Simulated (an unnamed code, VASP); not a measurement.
# Ti4HS8Cl: VASP beside the unnamed code, part 2 of 2

Wanted: the spread between two codes on one cell, functional and k mesh.  The structure shown is the end of the VASP relaxation below.

VASP 6.6.1 and the unnamed code.

So far: Starting point; VASP: relaxation, revPBE with D3(BJ).

### Step 3. The unnamed code: single point, revPBE with D3(BJ)

Level of this step: the unnamed code beside VASP: Kohn-Sham DFT, plane waves, revPBE with D3(BJ) (unnamed code).

The unnamed code runs on its default PAW (the set named soft_2) files.

The same cell, functional, mesh and smearing now go to the unnamed code, which takes its cutoff from its data sets.

Input file input.yaml:

```yaml
crystal:
  lattice:
    - [6.82400115, 0.0, 0.0]
    - [-3.41200057, 5.90975835, 0.0]
    - [0.0, 0.0, 22.0599]
  atoms:
    - { symbol: S, position: [0.33333333, 0.16666667, 0.36672877] }
    - { symbol: S, position: [0.33333333, 0.66666667, 0.36672877] }
    - { symbol: S, position: [0.83333333, 0.16666667, 0.36672877] }
    - { symbol: S, position: [0.83333333, 0.66666667, 0.36672877] }
    - { symbol: S, position: [0.17012057, 0.33758898, 0.49604138] }
    - { symbol: S, position: [0.1621615, 0.83202636, 0.49588586] }
    - { symbol: S, position: [0.66675385, 0.32872539, 0.49546061] }
    - { symbol: S, position: [0.66623491, 0.83321854, 0.49490798] }
    - { symbol: Ti, position: [0.99979699, 0.98387423, 0.43110995] }
    - { symbol: Ti, position: [0.99903584, 0.49978459, 0.43149405] }
    - { symbol: Ti, position: [0.5153072, 0.01436679, 0.43057828] }
    - { symbol: Ti, position: [0.48423976, 0.49988784, 0.43116546] }
    - { symbol: Cl, position: [0.78964142, 0.60548146, 0.63665391] }
    - { symbol: H, position: [0.94867411, 0.79324359, 0.65854428] }
hamiltonian:
  xc: revpbe
  pseudopotentials: { kind: paw }
  dispersion: d3bj
kpoints:
  mp_grid: { grid: [3, 3, 1] }
scf:
  occupations: { method: gaussian, width: 0.05 }
  n_extra_bands: 7
efield:
  axis: 3
  dipole_correction: true
  ramp_width: 0.04
output:
  forces: true
  eigenvalues: true
  write_density: true
  write_potential: true
  elf: true
  volumetric_format: npy
```

Run with:

```
$ dft run input.yaml --threads 4 --pin off --max-ram 9216MiB --backend cpu --events-out ev --progress --plain --runs-dir out
```

Numbers of over 12 decimals in the logs are rounded to 6 here.

Output:

```text
scf.n_extra_bands = 7 over 52 filled bands (N_el = 104.0): the run solves 59 bands
Engine: dft, aarch64-unknown-linux-gnu
Pseudopotentials: kind: paw
Pseudopotential: S, paw, valence charge 6, recommended cutoff 420 eV (normal), S.paw
Pseudopotential: Ti, paw, valence charge 12, recommended cutoff 420 eV (normal), Ti.paw
Pseudopotential: Cl, paw, valence charge 7, recommended cutoff 420 eV (normal), Cl.paw
Pseudopotential: H, paw, valence charge 1, recommended cutoff 420 eV (normal), H.paw
Functional definition: revPBE
  parameter kappa = 1.245
  parameter beta = 0.066725
  exchange = pbe_x(kappa = kappa, mu = beta*pi^2/3)
  correlation = pbe_c(beta = beta)
Crystal: 14 atoms, lattice volume = 889.636 Å³
Basis set: ecut = 420 eV, 17473 PW (Γ), exchange–correlation on 96×96×300 points (8 copies of the dense FFT grid, shifted against one another)
Bands: 59, of which v1, the nominal top of the filled ones, is band 52 counted from 1 (51 counted from 0)
Symmetry: 1 space group operations
Space group: P1 (ITA 1), of the structure as read, at distance tolerance 9.6e-5 Å
k-points: 5 of 9 (time reversal used)
Non-local potential: S, projectors of the file, l = 0: 2, l = 1: 2, l = 2: 2
Non-local potential: Ti, projectors of the file, l = 0: 3, l = 1: 2, l = 2: 3, l = 3: 1
Non-local potential: Cl, projectors of the file, l = 0: 2, l = 1: 2, l = 2: 2
Non-local potential: H, projectors of the file, l = 0: 2, l = 1: 1
PAW form: soft (Blöchl's): semilocal exchange-correlation on the pseudo side does not see the compensation charge
PAW frozen core: S, regenerated for the run's functional, and the local potential with it (the file was generated under x = pbe(κ = 0.804, μ = 0.219515), c = pbe(β = 0.066725))
PAW frozen core: Ti, regenerated for the run's functional, and the local potential with it (the file was generated under x = pbe(κ = 0.804, μ = 0.219515), c = pbe(β = 0.066725))
PAW frozen core: Cl, regenerated for the run's functional, and the local potential with it (the file was generated under x = pbe(κ = 0.804, μ = 0.219515), c = pbe(β = 0.066725))
PAW one-centre angular grid: S, 110 points (default); XC on 64 Gauss nodes
PAW one-centre angular grid: Ti, 590 points (default); XC on 64 Gauss nodes
PAW one-centre angular grid: Cl, 110 points (default); XC on 64 Gauss nodes
PAW one-centre angular grid: H, 110 points (default); XC on 64 Gauss nodes
Initial density: superposition of atomic densities (neutral atoms: chi_scale 0, normalization atom), corrected by the library's trained network
Initial wavefunctions: pseudopotential atomic-orbital guess
Functional: x = revpbe(κ = 1.245, μ = 0.219515), c = pbe(β = 0.066725)
SCF iter   1: F=—  HF=-18369.223992 eV  |F-HF|=—  |Δ(HF+E_count)|=         —  Δρ=2.36e-3  dr2=8.92e-2  ethr=1.77e-3  p=0.040 e·Å  D=8.06e-3 V/Å  ΔV_dip=-0.18 eV  dr2_dipole=2.78e-3  V_vac-E_F(+/−)=5.61/5.79 eV  ⟨swp⟩=6.6  Hψ=1305  notcnv=0
efield: sawtooth ramp at fractional position 0.9926 (placed from the atoms, in the widest stretch of the axis that holds none; the zero of the levels goes with the place), width 0.0400; the density the first Hamiltonian is built on has a dipole p = 0.040 e·Å; the dipole correction subtracts the counter field D = 8.06e-3 V/Å, which shifts the + side's vacuum level by -0.18 eV against the − side's; the planar-averaged density in the ramp window peaks in size at 4.3e-5 e/Å³
preconditioner: auto → Resta (q_TF=auto, 1.908 Å⁻¹)  ε∞=3.8  [insulator: Δε(μ)=0.373 eV  Ē_g=6.358 eV  σ=0.050 eV  W_gap=1.00  n_scr=96 (ndim 8)  ℏωp=10.6 eV  f_vac=0.660  D(μ)=0.00/eV (n_scr^D=0)  ε∞_Penn≈3.8  vacuum switching on, ρ_ref=2.9e-3 e/Å³]
SCF iter   2: F=—  HF=-18369.232212 eV  |F-HF|=—  |Δ(HF+E_count)|=   8.22e-3  Δρ=2.94e-3  dr2=1.33e-1  ethr=8.58e-5  p=0.067 e·Å  D=1.36e-2 V/Å  ΔV_dip=-0.30 eV  dr2_dipole=9.92e-5  V_vac-E_F(+/−)=5.58/5.88 eV  ⟨swp⟩=3.0  Hψ=568  notcnv=0  defer=12
SCF iter   3: F=—  HF=-18369.218310 eV  |F-HF|=—  |Δ(HF+E_count)|=   1.39e-2  Δρ=7.27e-4  dr2=5.93e-3  ethr=8.58e-5  p=0.066 e·Å  D=1.34e-2 V/Å  ΔV_dip=-0.30 eV  dr2_dipole=9.08e-5  V_vac-E_F(+/−)=5.51/5.80 eV  ⟨swp⟩=2.0  Hψ=436  notcnv=0  defer=12
SCF iter   4: F=—  HF=-18369.220283 eV  |F-HF|=—  |Δ(HF+E_count)|=   1.97e-3  Δρ=2.38e-4  dr2=2.30e-3  ethr=5.70e-6  p=0.074 e·Å  D=1.52e-2 V/Å  ΔV_dip=-0.33 eV  dr2_dipole=5.54e-4  V_vac-E_F(+/−)=5.44/5.77 eV  ⟨swp⟩=2.0  Hψ=447  notcnv=0  defer=12
SCF iter   5: F=—  HF=-18369.220158 eV  |F-HF|=—  |Δ(HF+E_count)|=   1.25e-4  Δρ=9.22e-5  dr2=2.49e-4  ethr=2.22e-6  p=0.083 e·Å  D=1.69e-2 V/Å  ΔV_dip=-0.37 eV  dr2_dipole=2.86e-6  V_vac-E_F(+/−)=5.41/5.78 eV  ⟨swp⟩=2.0  Hψ=397  notcnv=0  defer=12
SCF iter   6: F=—  HF=-18369.220143 eV  |F-HF|=—  |Δ(HF+E_count)|=   1.53e-5  Δρ=7.73e-5  dr2=1.32e-4  ethr=2.39e-7  p=0.085 e·Å  D=1.73e-2 V/Å  ΔV_dip=-0.38 eV  dr2_dipole=1.48e-7  V_vac-E_F(+/−)=5.39/5.77 eV  ⟨swp⟩=2.0  Hψ=447  notcnv=0  defer=12
SCF iter   7: F=—  HF=-18369.220124 eV  |F-HF|=—  |Δ(HF+E_count)|=   1.85e-5  Δρ=4.06e-5  dr2=3.25e-5  ethr=1.27e-7  p=0.085 e·Å  D=1.74e-2 V/Å  ΔV_dip=-0.38 eV  dr2_dipole=1.34e-6  V_vac-E_F(+/−)=5.39/5.77 eV  ⟨swp⟩=2.0  Hψ=410  notcnv=0  defer=12
SCF iter   8: F=—  HF=-18369.219763 eV  |F-HF|=—  |Δ(HF+E_count)|=   3.61e-4  Δρ=1.33e-5  dr2=2.83e-6  ethr=3.12e-8  p=0.086 e·Å  D=1.75e-2 V/Å  ΔV_dip=-0.39 eV  dr2_dipole=6.12e-8  V_vac-E_F(+/−)=5.38/5.77 eV  ⟨swp⟩=2.0  Hψ=409  notcnv=0  defer=12
SCF iter   9: F=—  HF=-18369.219763 eV  |F-HF|=—  |Δ(HF+E_count)|=   6.74e-7  Δρ=4.46e-6  dr2=2.60e-7  ethr=2.73e-9  p=0.086 e·Å  D=1.76e-2 V/Å  ΔV_dip=-0.39 eV  dr2_dipole=2.26e-9  V_vac-E_F(+/−)=5.38/5.77 eV  ⟨swp⟩=2.0  Hψ=434  notcnv=0  defer=12
SCF iter  10: F=-18369.219763 eV  HF=-18369.219763 eV  |F-HF|=3.29e-9  |Δ(HF+E_count)|=   1.26e-8  Δρ=1.80e-6  dr2=5.15e-8  ethr=9.62e-11  p=0.086 e·Å  D=1.76e-2 V/Å  ΔV_dip=-0.39 eV  dr2_dipole=6.20e-12  V_vac-E_F(+/−)=5.38/5.77 eV  ⟨swp⟩=17.4  Hψ=2462  notcnv=0
SCF 1 converged in 10 iterations: F = -18369.219763 eV  dr2 = 5.15e-8
  greatest PAW one-centre occupation: 0.999 electrons in one spin orbital (limit 2), on the Ti atom at site 9 (counted from 0), in its partial waves of l = 0
WARN: The output density's exchange-correlation potential varies sharply where the density is thin. Do not read a vacuum level from v_tot or v_xc, or from such a field of the output density. On a cell that repeats whose density bears no net charge and no dipole along the vacuum's axis use v_es (v_loc + v_h of the components); under efield.dipole_correction with no amplitude use v_es + v_field, which holds any externa [...]
SCF converged after 10 iterations
Free energy (F): -18369.219763 eV
Harris-Foulkes:  -18369.219763 eV  (|F-HF|=3.29e-9)
Internal energy: -18369.219763 eV  (E = F + TS)
E sigma→0 (E₀):  -18369.219763 eV
Entropy (-TS):   -0.000000 eV (-0.000 meV/atom)
Fermi energy:    -1.845822 eV
Dipole field:    D = 0.017572 V/Å  (p = 0.086392 e·Å, saw-weighted, corrected)
Work function:   Φ+ = 5.3831 eV   Φ− = 5.7707 eV
Levels:          The Fermi level and band energies are counted from a zero that moves with the ramp; work functions are not
--- Per-component energies (eV) ---
  E_band       = -1849.284915
  E_kinetic    = 2113.258938
  E_local      = -57639.792595  (includes V_loc(G=0)·N_el)
  E_nonlocal   = 274.737283
  E_hartree    = 27714.877174
  E_xc         = -1286.763989
  E_vxc        = -1322.254369  (∫ρ·V_xc dr)
  E_paw        = -9679.704499  (= ΣΔE_a)
  E_vpaw       = -707.630944  (= ΣTr[D̂ρ^β])
  E_aug_tail   = -0.000539  (compensation charges beyond the density's cutoff)
  E_efield     = 0.000759  (sawtooth field / dipole correction)
  E_vefield    = 2.641979  (∫n·V_field dr)
  E_ewald      = 20141.478361
  E_disp       = -6.908210  (pairwise vdW)
  E_core_change = -0.402446  (= ΣΔE_core)
  E_smearing   = -0.000000  (= −TS)
  E_closure    = 0.000000  (closes the sum)
  Σ components = -18369.219763   (vs F -18369.219763, Δ=0.00e0)
--- Forces (eV/Å), atoms counted from 1 ---
  atom   1  S     -0.03131820    -0.00028333     0.05985816
  atom   2  S      0.02610625    -0.20234438    -0.02757833
  atom   3  S     -0.13325972     0.06642981    -0.03897444
  atom   4  S      0.13504450     0.10448597    -0.00883703
  atom   5  S      0.00206931    -0.00253710     0.00342928
  atom   6  S     -0.01282277     0.01206549     0.00309275
  atom   7  S      0.00253404    -0.01351081    -0.00243178
  atom   8  S      0.00626832     0.00782057     0.01356250
  atom   9  Ti    -0.01034167     0.01439078     0.00408477
  atom  10  Ti     0.00932801    -0.00309829    -0.00618236
  atom  11  Ti    -0.00598830    -0.00517728     0.00244614
  atom  12  Ti     0.00566754    -0.00118527    -0.00517451
  atom  13  Cl     0.01124472     0.01550782     0.01042293
  atom  14  H     -0.00454682     0.00740408    -0.00768953
  max |Σ_I F_I| component: 3.19e-5 eV/Å
--- Band table (eV; the first three rows and the last of 5) ---
  k-point 0: bands = [... 48 lower, -3.1911, -3.1456, -2.0279, -2.0143, -1.6783, -1.4703, -1.4551, -1.2664, ... 3 higher]
  k-point 1: bands = [... 48 lower, -3.2304, -3.1754, -2.7355, -2.6926, -1.5011, -1.1698, -1.0103, -0.9294, ... 3 higher]
  k-point 2: bands = [... 48 lower, -3.2260, -3.1731, -2.7353, -2.6903, -1.5041, -1.1718, -1.0121, -0.9320, ... 3 higher]
  k-point 4: bands = [... 48 lower, -3.2221, -3.1720, -2.7330, -2.6901, -1.5017, -1.1727, -1.0131, -0.9331, ... 3 higher]
```

Run time: 12 s. Hardware: 4 threads of Arm Neoverse V2, shared host; peak memory 1.4 GiB; 46 s of CPU time.

### Step 4. Comparison

Known differences besides the PAW data sets themselves: the data sets hold 104 valence electrons in the unnamed code (default PAW (the set named soft_2) files) and 72 in VASP; the cutoff is 420 eV in the unnamed code and 300 eV in VASP (PREC = Normal, projectors in real space); the unnamed code makes its cores anew for this functional, VASP keeps those of its PBE data sets; VASP leaves aspherical gradient terms in its spheres out (LASPH is not set), the unnamed code keeps them. Total energies have different zeros and are not compared.

Compared:

| quantity | unnamed code | VASP | difference |
| --- | --- | --- | --- |
| gap on the k mesh (eV) | 0.336 | 0.287 | +0.049 |

Forces on 10 of the 14 atoms, picked by the larger force of the two programs (eV/Å; atoms numbered as in POSCAR):

| atom | unnamed code x, y, z | VASP x, y, z |
| --- | --- | --- |
| S1 | -0.031, 0.000, 0.060 | -0.031, 0.000, 0.071 |
| S2 | 0.026, -0.202, -0.028 | 0.023, -0.204, -0.026 |
| S3 | -0.133, 0.066, -0.039 | -0.132, 0.071, -0.039 |
| S4 | 0.135, 0.104, -0.009 | 0.137, 0.102, -0.008 |
| S6 | -0.013, 0.012, 0.003 | -0.007, 0.003, 0.004 |
| S7 | 0.003, -0.014, -0.002 | 0.005, -0.004, -0.007 |
| S8 | 0.006, 0.008, 0.014 | 0.007, 0.011, -0.001 |
| Ti9 | -0.010, 0.014, 0.004 | -0.006, 0.008, 0.005 |
| Ti10 | 0.009, -0.003, -0.006 | 0.011, -0.003, -0.006 |
| Cl13 | 0.011, 0.016, 0.010 | 0.010, 0.012, 0.006 |

The forces differ by 4.8 meV/Å r.m.s., which is 9.8 % of the r.m.s. force of 0.05 eV/Å (both taken over all components, held atoms included).

### Step 5. Summary of results

| Quantity | Value |
| --- | --- |
| r.m.s. force difference (single point, revPBE with D3(BJ)) | 4.8 meV/Å |
| difference in gap on the k mesh (single point, revPBE with D3(BJ)) | 0.049 eV |

In words: The difference in gap on the k mesh is 0.049 eV (single point, revPBE with D3(BJ)), within the 0.08 eV picked in this series as the mark of a large difference. How closely two codes agree says nothing of how well the functional describes the real material.

[Lines on the potential files, build, host, timing and source positions are cut from VASP's logs without a mark.]

[Logs are printed without paths, hosts, clocks, repeated set-up lines and the standing remarks that a program may print on its own settings, such as how far it seeks lower states.]

[Hosts, paths, dates, database ids (printed as entryN), source tags and the programs' standing remarks are cut or masked in the printed files.]
